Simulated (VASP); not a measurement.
# AgBr: band edges, masses and strain, part 3 of 6

Aim: the gap of AgBr, the masses at its band edges and their response to strain. The start is a computed cell from the Materials Project.

VASP 6.6.1, plane waves and PAW; the level of theory is named at each step.

So far, least gap on mesh and path (eV): step 3 (bands on a dense mesh, LDA) 0.812; step 5 (bands with spin-orbit coupling, LDA, spin-orbit coupling) 0.741.

### 7. Dielectric tensor, Born charges and zone-centre modes

This step: LDA; plane waves and PAW (Ag, Br) (VASP 6.6.1).

Perturbation theory gives the screening, the Born charges and the zone-centre modes; it wants a tight threshold.

The input, INCAR:

```
SYSTEM = AgBr
PREC = Accurate
ENCUT = 400
EDIFF = 1E-08
NELM = 100
ISMEAR = 0
SIGMA = 0.02
LREAL = .FALSE.
ALGO = Normal
GGA = CA
NBANDS = 15
LASPH = .TRUE.
LORBIT = 11
LWAVE = .FALSE.
LCHARG = .FALSE.
KPAR = 4
IBRION = 8
LEPSILON = .TRUE.
```

The input, POSCAR:

```
AgBr
1.0
    0.0000000000      3.1198960000      3.1198960000
    3.1198960000      0.0000000000      3.1198960000
    3.1198960000      3.1198960000      0.0000000000
Ag Br
1 1
Direct
    0.0000000000      0.0000000000      0.0000000000
    0.7500000000      0.7500000000      0.7500000000
```

The input, KPOINTS:

```
Automatic mesh
0
Gamma
12 12 12
0 0 0
```

The projector-augmented-wave data sets are Ag and Br (LDA family, release 64).

The run is started by

```sh
$ mpirun -np 4 vasp_std
```

The log of the run:

```text
[... set-up lines as in an earlier step ...]
 entering main loop
       N       E                     dE             d eps       ncg     rms          rms(c)
DAV:   1     0.781047772619E+02    0.78105E+02   -0.70698E+03  2312   0.826E+02
DAV:   2    -0.333467549833E+01   -0.81439E+02   -0.76707E+02  2636   0.190E+02
DAV:   3    -0.636825840267E+01   -0.30336E+01   -0.30265E+01  2601   0.382E+01
DAV:   4    -0.638931090398E+01   -0.21053E-01   -0.21052E-01  2790   0.344E+00
DAV:   5    -0.638955345797E+01   -0.24255E-03   -0.24255E-03  2720   0.360E-01    0.516E+00
DAV:   6    -0.628661672239E+01    0.10294E+00   -0.21537E-01  2517   0.667E+00    0.371E+00
DAV:   7    -0.628124640475E+01    0.53703E-02   -0.54116E-02  2419   0.148E+00    0.153E+00
DAV:   8    -0.627945796795E+01    0.17884E-02   -0.29242E-03  2727   0.585E-01    0.250E-01
DAV:   9    -0.627935280466E+01    0.10516E-03   -0.46757E-04  2615   0.278E-01    0.360E-02
DAV:  10    -0.627936113286E+01   -0.83282E-05   -0.17719E-05  2748   0.498E-02    0.143E-02
DAV:  11    -0.627936415278E+01   -0.30199E-05   -0.40896E-06  2503   0.141E-02    0.369E-03
DAV:  12    -0.627936394304E+01    0.20973E-06   -0.56148E-07  2699   0.810E-03    0.126E-03
DAV:  13    -0.627936398248E+01   -0.39432E-07   -0.11989E-07  2531   0.262E-03    0.578E-04
DAV:  14    -0.627936398365E+01   -0.11698E-08   -0.31044E-09  1976   0.839E-04
   1 F= -.62793640E+01 E0= -.62793640E+01  d E =-.168515E-11
 Linear response reoptimize wavefunctions to high precision
DAV:   1    -0.627936398304E+01    0.60345E-09   -0.87654E-10  2067   0.416E-04
DAV:   2    -0.627936398304E+01    0.90949E-12   -0.20208E-10  1318   0.918E-05
 Linear response G [H, r] |phi>, progress :
  Direction:   1
       N       E                     dE             d eps       ncg     rms
RMM:   1    -0.849808161664E+02   -0.84981E+02   -0.43669E+01  5027   0.680E+01
RMM:   2    -0.763536953406E+02    0.86271E+01   -0.33160E+00  3521   0.133E+01
RMM:   3    -0.763772448717E+02   -0.23550E-01   -0.16710E-02  3624   0.124E+00
RMM:   4    -0.763792006303E+02   -0.19558E-02    0.44312E-04  3830   0.158E-01
RMM:   5    -0.763792645370E+02   -0.63907E-04    0.33914E-04  3888   0.268E-02
RMM:   6    -0.763792739481E+02   -0.94111E-05    0.26287E-04  3974   0.506E-03
RMM:   7    -0.763792741041E+02   -0.15596E-06    0.26593E-04  3916   0.128E-03
RMM:   8    -0.763792743639E+02   -0.25983E-06    0.25393E-04  3651   0.571E-04
RMM:   9    -0.763792744092E+02   -0.45362E-07    0.23065E-04  2598   0.448E-04
RMM:  10    -0.763792746538E+02   -0.24452E-06    0.11025E-04  2365   0.442E-04
RMM:  11    -0.763792722507E+02    0.24030E-05   -0.12977E-04  2248   0.441E-04
RMM:  12    -0.763792710870E+02    0.11637E-05   -0.11923E-04  2142   0.442E-04
 Linear response G [H, r] |phi>, progress :
  Direction:   2
       N       E                     dE             d eps       ncg     rms
RMM:   1    -0.842898149461E+02   -0.84290E+02   -0.45225E+01  4995   0.672E+01
RMM:   2    -0.779020081110E+02    0.63878E+01   -0.30786E+00  3487   0.127E+01
RMM:   3    -0.779267808618E+02   -0.24773E-01   -0.13813E-02  3630   0.119E+00
RMM:   4    -0.779287593530E+02   -0.19785E-02    0.24057E-05  3824   0.150E-01
RMM:   5    -0.779288232371E+02   -0.63884E-04   -0.14038E-04  3858   0.251E-02
RMM:   6    -0.779288375616E+02   -0.14324E-04   -0.26794E-04  3959   0.462E-03
RMM:   7    -0.779288365330E+02    0.10287E-05   -0.25772E-04  3915   0.113E-03
RMM:   8    -0.779288365906E+02   -0.57681E-07   -0.26232E-04  3528   0.483E-04
RMM:   9    -0.779288361893E+02    0.40139E-06   -0.26844E-04  2483   0.374E-04
RMM:  10    -0.779288337176E+02    0.24716E-05   -0.32158E-04  2291   0.369E-04
RMM:  11    -0.779288269613E+02    0.67563E-05   -0.49805E-04  2150   0.370E-04
RMM:  12    -0.779288310560E+02   -0.40947E-05   -0.29947E-04  2039   0.370E-04
 Linear response G [H, r] |phi>, progress :
  Direction:   3
       N       E                     dE             d eps       ncg     rms
RMM:   1    -0.797514074386E+02   -0.79751E+02    0.13673E+01  4939   0.693E+01
RMM:   2    -0.707892378667E+02    0.89622E+01   -0.41201E+00  3517   0.146E+01
RMM:   3    -0.708003385888E+02   -0.11101E-01   -0.40946E-02  3575   0.137E+00
RMM:   4    -0.708006045623E+02   -0.26597E-03   -0.58512E-04  3755   0.168E-01
RMM:   5    -0.708006100537E+02   -0.54915E-05   -0.13029E-05  3843   0.278E-02
RMM:   6    -0.708006105690E+02   -0.51523E-06   -0.33014E-06  3929   0.527E-03
RMM:   7    -0.708006103834E+02    0.18560E-06    0.44669E-04  3802   0.140E-03
RMM:   8    -0.708006105815E+02   -0.19815E-06    0.51625E-04  3442   0.682E-04
RMM:   9    -0.708006105408E+02    0.40759E-07    0.46075E-04  2594   0.557E-04
RMM:  10    -0.708006104227E+02    0.11806E-06    0.33814E-04  2233   0.543E-04
RMM:  11    -0.708006105278E+02   -0.10508E-06    0.42848E-04  2159   0.550E-04
RMM:  12    -0.708006104302E+02    0.97583E-07    0.42967E-04  2020   0.542E-04
 Linear response to external field (no local field effect), progress :
  Direction:   1
       N       E                     dE             d eps       ncg     rms          rms(c)
RMM:   1    -0.714883435015E+00   -0.71488E+00   -0.31281E+00  4613   0.340E+00
RMM:   2    -0.790649880218E+00   -0.75766E-01   -0.10201E-02  3540   0.544E-01
RMM:   3    -0.790780390133E+00   -0.13051E-03   -0.17460E-04  3545   0.655E-02
RMM:   4    -0.790783187506E+00   -0.27974E-05   -0.41410E-06  3635   0.992E-03
RMM:   5    -0.790783183427E+00    0.40782E-08   -0.19825E-07  3652   0.186E-03
RMM:   6    -0.790783179534E+00    0.38933E-08   -0.18612E-08  3308   0.349E-04
 change of polarisation eV/A/(eV/A) component  1 :     1.582     0.486     0.182
 dielectric tensor                  component  1 :     5.712     1.448     0.542
 Linear response to external field (no local field effect), progress :
  Direction:   2
       N       E                     dE             d eps       ncg     rms          rms(c)
RMM:   1    -0.769745456792E+00   -0.76975E+00   -0.34225E+00  4626   0.348E+00
RMM:   2    -0.854487947256E+00   -0.84742E-01   -0.12014E-02  3514   0.579E-01
RMM:   3    -0.854637179377E+00   -0.14923E-03   -0.20246E-04  3557   0.699E-02
RMM:   4    -0.854640553053E+00   -0.33737E-05   -0.45981E-06  3633   0.107E-02
RMM:   5    -0.854640564921E+00   -0.11868E-07   -0.19116E-07  3643   0.199E-03
RMM:   6    -0.854640563375E+00    0.15463E-08   -0.51182E-09  3295   0.374E-04
 change of polarisation eV/A/(eV/A) component  2 :     0.486     1.709    -0.287
 dielectric tensor                  component  2 :     1.448     6.092    -0.854
 Linear response to external field (no local field effect), progress :
  Direction:   3
       N       E                     dE             d eps       ncg     rms          rms(c)
RMM:   1    -0.504523962571E+00   -0.50452E+00   -0.19723E+00  4494   0.297E+00
RMM:   2    -0.557292752873E+00   -0.52769E-01   -0.70410E-03  3547   0.470E-01
RMM:   3    -0.557378307237E+00   -0.85554E-04   -0.11813E-04  3503   0.533E-02
RMM:   4    -0.557380226479E+00   -0.19192E-05   -0.25025E-06  3604   0.780E-03
RMM:   5    -0.557380240409E+00   -0.13930E-07   -0.11671E-07  3539   0.145E-03
RMM:   6    -0.557380238908E+00    0.15013E-08   -0.87316E-09  3115   0.275E-04
 change of polarisation eV/A/(eV/A) component  3 :     0.183    -0.287     1.115
 dielectric tensor                  component  3 :     0.544    -0.855     4.321
 Linear response to external field, progress :
  Direction:   1
       N       E                     dE             d eps       ncg     rms          rms(c)
RMM:   1    -0.662675670808E+00   -0.66268E+00   -0.28372E+00 17696   0.328E+00
RMM:   2    -0.734135213392E+00   -0.71460E-01   -0.96676E-03 13783   0.531E-01    0.144E+00
RMM:   3    -0.691924813465E+00    0.42210E-01   -0.35445E-02 13319   0.940E-01    0.734E-01
RMM:   4    -0.697039255829E+00   -0.51144E-02   -0.32039E-02 13908   0.886E-01    0.147E-01
RMM:   5    -0.705049566104E+00   -0.80103E-02   -0.70054E-04 13869   0.167E-01    0.239E-02
RMM:   6    -0.705512901659E+00   -0.46334E-03   -0.19966E-05 13912   0.257E-02    0.125E-02
RMM:   7    -0.705864954224E+00   -0.35205E-03   -0.35951E-06 14108   0.115E-02    0.277E-03
RMM:   8    -0.705899995636E+00   -0.35041E-04   -0.28819E-07 14282   0.363E-03    0.487E-04
RMM:   9    -0.705914228140E+00   -0.14233E-04   -0.29799E-07 14434   0.732E-04    0.253E-04
RMM:  10    -0.705914715382E+00   -0.48724E-06   -0.47514E-07 13680   0.244E-04    0.202E-05
RMM:  11    -0.705914486941E+00    0.22844E-06   -0.12544E-07  7952   0.455E-05    0.127E-05
RMM:  12    -0.705914307902E+00    0.17904E-06   -0.42802E-08  6000   0.456E-05    0.107E-06
 change of polarisation eV/A/(eV/A) component  1 :     1.345     0.188     0.099
 dielectric tensor                  component  1 :     5.008     0.561     0.295
 Linear response to external field, progress :
  Direction:   2
       N       E                     dE             d eps       ncg     rms          rms(c)
RMM:   1    -0.663708918328E+00   -0.66371E+00   -0.28475E+00 17691   0.328E+00
RMM:   2    -0.734136492308E+00   -0.70428E-01   -0.96982E-03 13783   0.531E-01    0.144E+00
RMM:   3    -0.691928532556E+00    0.42208E-01   -0.35450E-02 13324   0.940E-01    0.734E-01
RMM:   4    -0.697042671922E+00   -0.51141E-02   -0.32043E-02 13907   0.885E-01    0.147E-01
RMM:   5    -0.705051714036E+00   -0.80090E-02   -0.71282E-04 13871   0.167E-01    0.239E-02
RMM:   6    -0.705513672548E+00   -0.46196E-03   -0.21028E-05 13913   0.257E-02    0.125E-02
RMM:   7    -0.705866027568E+00   -0.35236E-03   -0.38428E-06 14097   0.115E-02    0.277E-03
RMM:   8    -0.705901119016E+00   -0.35091E-04   -0.25283E-08 14287   0.363E-03    0.485E-04
RMM:   9    -0.705915317763E+00   -0.14199E-04    0.14788E-06 14449   0.730E-04    0.253E-04
RMM:  10    -0.705915796821E+00   -0.47906E-06    0.65465E-07 13708   0.244E-04    0.202E-05
RMM:  11    -0.705915571265E+00    0.22556E-06    0.16037E-07  7956   0.453E-05    0.127E-05
RMM:  12    -0.705915393071E+00    0.17819E-06   -0.22132E-08  6039   0.455E-05    0.109E-06
 change of polarisation eV/A/(eV/A) component  2 :     0.172     1.345     0.054
 dielectric tensor                  component  2 :     0.512     5.008     0.160
 Linear response to external field, progress :
  Direction:   3
       N       E                     dE             d eps       ncg     rms          rms(c)
RMM:   1    -0.664264438586E+00   -0.66426E+00   -0.28531E+00 17691   0.328E+00
RMM:   2    -0.734136096173E+00   -0.69872E-01   -0.96323E-03 13783   0.531E-01    0.144E+00
RMM:   3    -0.691926809507E+00    0.42209E-01   -0.35466E-02 13321   0.940E-01    0.734E-01
RMM:   4    -0.697039241224E+00   -0.51124E-02   -0.32082E-02 13907   0.886E-01    0.147E-01
RMM:   5    -0.705050523326E+00   -0.80113E-02   -0.71155E-04 13872   0.167E-01    0.239E-02
RMM:   6    -0.705513362213E+00   -0.46284E-03   -0.21318E-05 13913   0.257E-02    0.125E-02
RMM:   7    -0.705865136741E+00   -0.35177E-03   -0.39895E-06 14087   0.115E-02    0.277E-03
RMM:   8    -0.705900132299E+00   -0.34996E-04    0.57672E-08 14273   0.363E-03    0.486E-04
RMM:   9    -0.705914326038E+00   -0.14194E-04    0.11531E-06 14422   0.731E-04    0.253E-04
RMM:  10    -0.705914809592E+00   -0.48355E-06   -0.34178E-07 13708   0.244E-04    0.202E-05
RMM:  11    -0.705914586666E+00    0.22293E-06    0.81136E-08  7964   0.455E-05    0.127E-05
RMM:  12    -0.705914406530E+00    0.18014E-06    0.32032E-08  6013   0.457E-05    0.108E-06
 change of polarisation eV/A/(eV/A) component  3 :     0.133     0.154     1.345
 dielectric tensor                  component  3 :     0.396     0.459     5.008
 Linear response DOF=           2
 Linear response progress:
  Degree of freedom:   1/  2
       N       E                     dE             d eps       ncg     rms          rms(c)
RMM:   1    -0.307846423700E+00   -0.30785E+00   -0.21727E-01 13508   0.369E+00
RMM:   2    -0.305326549059E+00    0.25199E-02   -0.25168E-03 12632   0.375E-01    0.885E-02
RMM:   3    -0.305290498378E+00    0.36051E-04   -0.29963E-05 13989   0.418E-02    0.546E-02
RMM:   4    -0.305270371207E+00    0.20127E-04   -0.84953E-06 14588   0.187E-02    0.226E-03
RMM:   5    -0.305279227845E+00   -0.88566E-05   -0.15706E-07 14547   0.242E-03    0.131E-03
RMM:   6    -0.305286326426E+00   -0.70986E-05   -0.90720E-08 14499   0.150E-03    0.257E-04
RMM:   7    -0.305285955993E+00    0.37043E-06   -0.82394E-09 14883   0.309E-04    0.879E-05
RMM:   8    -0.305286339056E+00   -0.38306E-06   -0.52859E-09 14842   0.989E-05    0.176E-05
RMM:   9    -0.305286256817E+00    0.82239E-07   -0.45154E-09 14703   0.416E-05    0.363E-06
RMM:  10    -0.305286275756E+00   -0.18939E-07   -0.45651E-09 14960   0.200E-05    0.253E-06
RMM:  11    -0.305286274482E+00    0.12741E-08    0.24829E-09 12852   0.173E-05    0.541E-07
 first order change of Fermi-energy   0.91993E-01
 force on displaced ion       1 direction 1 :  -1.528   0.000   0.000
 Born effective charge ion    1 direction 1 :   1.330   0.000   0.000
 Linear response progress:
  Degree of freedom:   2/  2
       N       E                     dE             d eps       ncg     rms          rms(c)
RMM:   1    -0.140308825262E+00   -0.14031E+00    0.83485E-02 19865   0.191E+00
RMM:   2    -0.138882521830E+00    0.14263E-02   -0.21851E-03 12856   0.314E-01    0.104E-01
RMM:   3    -0.138941766618E+00   -0.59245E-04   -0.43716E-05 13917   0.442E-02    0.577E-02
RMM:   4    -0.139043198994E+00   -0.10143E-03   -0.17403E-05 14083   0.271E-02    0.631E-03
RMM:   5    -0.139056993240E+00   -0.13794E-04   -0.38823E-07 14042   0.391E-03    0.178E-03
RMM:   6    -0.139054712646E+00    0.22806E-05   -0.12083E-07 14269   0.161E-03    0.448E-04
RMM:   7    -0.139053993309E+00    0.71934E-06    0.12270E-09 14210   0.385E-04    0.503E-05
RMM:   8    -0.139053943559E+00    0.49750E-07    0.23091E-09 14398   0.597E-05    0.355E-05
RMM:   9    -0.139053856983E+00    0.86576E-07    0.18933E-09 14212   0.329E-05    0.514E-06
RMM:  10    -0.139053888720E+00   -0.31737E-07    0.11725E-09 14447   0.148E-05    0.280E-06
RMM:  11    -0.139053899570E+00   -0.10850E-07    0.56435E-09 10420   0.114E-05    0.117E-06
RMM:  12    -0.139053902846E+00   -0.32764E-08    0.37442E-09  9146   0.111E-05    0.731E-08
 first order change of Fermi-energy  -0.92019E-01
 force on displaced ion       2 direction 1 :  -1.560   0.000   0.000
 Born effective charge ion    2 direction 1 :  -1.331   0.000   0.000
 Born effective charges drift removed
 Linear response finished
```

Wall time 19 min (4 MPI ranks of AMD EPYC 7R43, shared host); peak memory 1.8 GiB; 73 min of CPU time.

OUTCAR, selected parts (step 7):

```text
   k-points           NKPTS =     72   k-points in BZ     NKDIM =     72   number of bands    NBANDS=     15

   NELECT =      18.0000    total number of electrons

  Total       -1.3830703     -1.3830703     -1.3830703      0.0000000      0.0000000     -0.0000000
  in kB      -36.4841713    -36.4841713    -36.4841713      0.0000000      0.0000000     -0.0000000
  external PRESSURE =     -36.4841713 kB  Pullay stress =       0.0000000 kB

 MACROSCOPIC STATIC DIELECTRIC TENSOR (including local field effects in DFT)
 ------------------------------------------------------
           5.008320    -0.000000    -0.000000
          -0.000000     5.008320     0.000000
          -0.000000     0.000000     5.008320
 ------------------------------------------------------

 PIEZOELECTRIC TENSOR (including local field effects)  for field in x, y, z        (C/m^2)
          XX          YY          ZZ          XY          YZ          ZX
  --------------------------------------------------------------------------------
  x     0.00000    -0.00000     0.00000     0.00000     0.36585     0.00000
  y    -0.00000    -0.00000    -0.00000     0.00000     0.00000     0.36585
  z    -0.00000     0.00000     0.00000     0.36585     0.00000     0.00000

 BORN EFFECTIVE CHARGES (including local field effects) (in |e|, cummulative output)
 ---------------------------------------------------------------------------------
 ion    1
    1     1.32939     0.00000    -0.00000
    2     0.00000     1.32939     0.00000
    3    -0.00000     0.00000     1.32939
 ion    2
    1    -1.32939    -0.00000     0.00000
    2     0.00000    -1.32939    -0.00000
    3     0.00000    -0.00000    -1.32939

 Eigenvectors and eigenvalues of the dynamical matrix
 ----------------------------------------------------

   1 f  =    2.869603 THz    18.030247 2PiTHz   95.719649 cm-1    11.867719 meV
             X         Y         Z           dx          dy          dz
      0.000000  0.000000  0.000000    -0.648501    0.000000    0.000000
      4.679844  4.679844  4.679844     0.761214    0.000000    0.000000

   2 f  =    2.869603 THz    18.030247 2PiTHz   95.719649 cm-1    11.867719 meV
             X         Y         Z           dx          dy          dz
      0.000000  0.000000  0.000000     0.000000   -0.648501    0.000000
      4.679844  4.679844  4.679844     0.000000    0.761214    0.000000

   3 f  =    2.869603 THz    18.030247 2PiTHz   95.719649 cm-1    11.867719 meV
             X         Y         Z           dx          dy          dz
      0.000000  0.000000  0.000000     0.000000    0.000000   -0.648501
      4.679844  4.679844  4.679844     0.000000    0.000000    0.761214

   4 f/i=    0.014474 THz     0.090940 2PiTHz    0.482784 cm-1     0.059858 meV
             X         Y         Z           dx          dy          dz
      0.000000  0.000000  0.000000    -0.761214    0.000000    0.000000
      4.679844  4.679844  4.679844    -0.648501    0.000000    0.000000

   5 f/i=    0.014474 THz     0.090940 2PiTHz    0.482784 cm-1     0.059858 meV
             X         Y         Z           dx          dy          dz
      0.000000  0.000000  0.000000     0.000000    0.761214    0.000000
      4.679844  4.679844  4.679844     0.000000    0.648501    0.000000

   6 f/i=    0.014474 THz     0.090940 2PiTHz    0.482784 cm-1     0.059858 meV
             X         Y         Z           dx          dy          dz
      0.000000  0.000000  0.000000     0.000000    0.000000    0.761214
      4.679844  4.679844  4.679844     0.000000    0.000000    0.648501

 MACROSCOPIC STATIC DIELECTRIC TENSOR IONIC CONTRIBUTION
 ------------------------------------------------------
           3.409539     0.000000    -0.000000
           0.000000     3.409539     0.000000
          -0.000000     0.000000     3.409539
 ------------------------------------------------------

 ELASTIC MODULI CONTR FROM IONIC RELAXATION (kBar)
 Direction    XX          YY          ZZ          XY          YZ          ZX
 --------------------------------------------------------------------------------
 XX          -0.0000     -0.0000     -0.0000     -0.0000      0.0000     -0.0000
 YY          -0.0000     -0.0000     -0.0000     -0.0000     -0.0000      0.0000
 ZZ          -0.0000     -0.0000     -0.0000     -0.0000     -0.0000     -0.0000
 XY          -0.0000     -0.0000     -0.0000    -98.3003      0.0000     -0.0000
 YZ           0.0000     -0.0000     -0.0000      0.0000    -98.3003      0.0000
 ZX          -0.0000      0.0000     -0.0000     -0.0000      0.0000    -98.3003
 --------------------------------------------------------------------------------

 PIEZOELECTRIC TENSOR IONIC CONTR  for field in x, y, z        (C/m^2)
          XX          YY          ZZ          XY          YZ          ZX
  --------------------------------------------------------------------------------
  x     0.00000    -0.00000    -0.00000     0.00000    -0.54475     0.00000
  y    -0.00000     0.00000    -0.00000    -0.00000     0.00000    -0.54475
  z    -0.00000    -0.00000    -0.00000    -0.54475     0.00000    -0.00000

[... 8 parts as in an earlier step ...]

[... 3 further parts left out ...]
```

Energies printed during the response cycles are not total energies of the cell. With a direct gap this small, the dielectric response converges slowly with the mesh, so tensor and charges are uncertain; a mesh that holds the point of the least gap tends to give too large a tensor.

This step gave:

| Item | Value |
| --- | --- |
| bands | 15 |
| irreducible k-points | 72 |
| pressure of the cell | -3.648 GPa |
| largest force of the cell | 0 eV/Å |
| Fermi energy | 1.300 eV |
| valence top at k | 0, 0, 0 |
| gap on the k-mesh | 0.8126 eV |
| least direct gap on the k-mesh | 0.8126 eV |

Electronic dielectric tensor with local fields:

```
5.01 0.00 0.00
0.00 5.01 0.00
0.00 0.00 5.01
```

Ionic part of the static dielectric tensor:

```
3.41 0.00 0.00
0.00 3.41 0.00
0.00 0.00 3.41
```

Born effective charge (e), principal values of the symmetric part by kind of site:

```csv
atom,atoms with these values,low,middle,high,mean
Ag1,1,1.33,1.33,1.33,1.33
Br2,1,-1.33,-1.33,-1.33,-1.33
```

In full for Br2:

```
-1.33  0.00  0.00
 0.00 -1.33  0.00
 0.00  0.00 -1.33
```

Infrared lines, with heights relative to the strongest:

```csv
position (cm⁻¹),lines merged,"squared mode dipole, relative"
96,3,100
```

(Continued in part 4 of 6.)

[Lines on the potential files, build, host, timing and source positions are cut from VASP's logs without a mark.]

[Logs are printed without paths, hosts, clocks, repeated set-up lines and the standing remarks that a program may print on its own settings, such as how far it seeks lower states.]

[Hosts, paths, dates, database ids (printed as entryN), source tags and the programs' standing remarks are cut or masked in the printed files.]

[In band tables of VASP the shares of atoms and orbitals are scaled to a sum of 1 inside the atoms' spheres.]
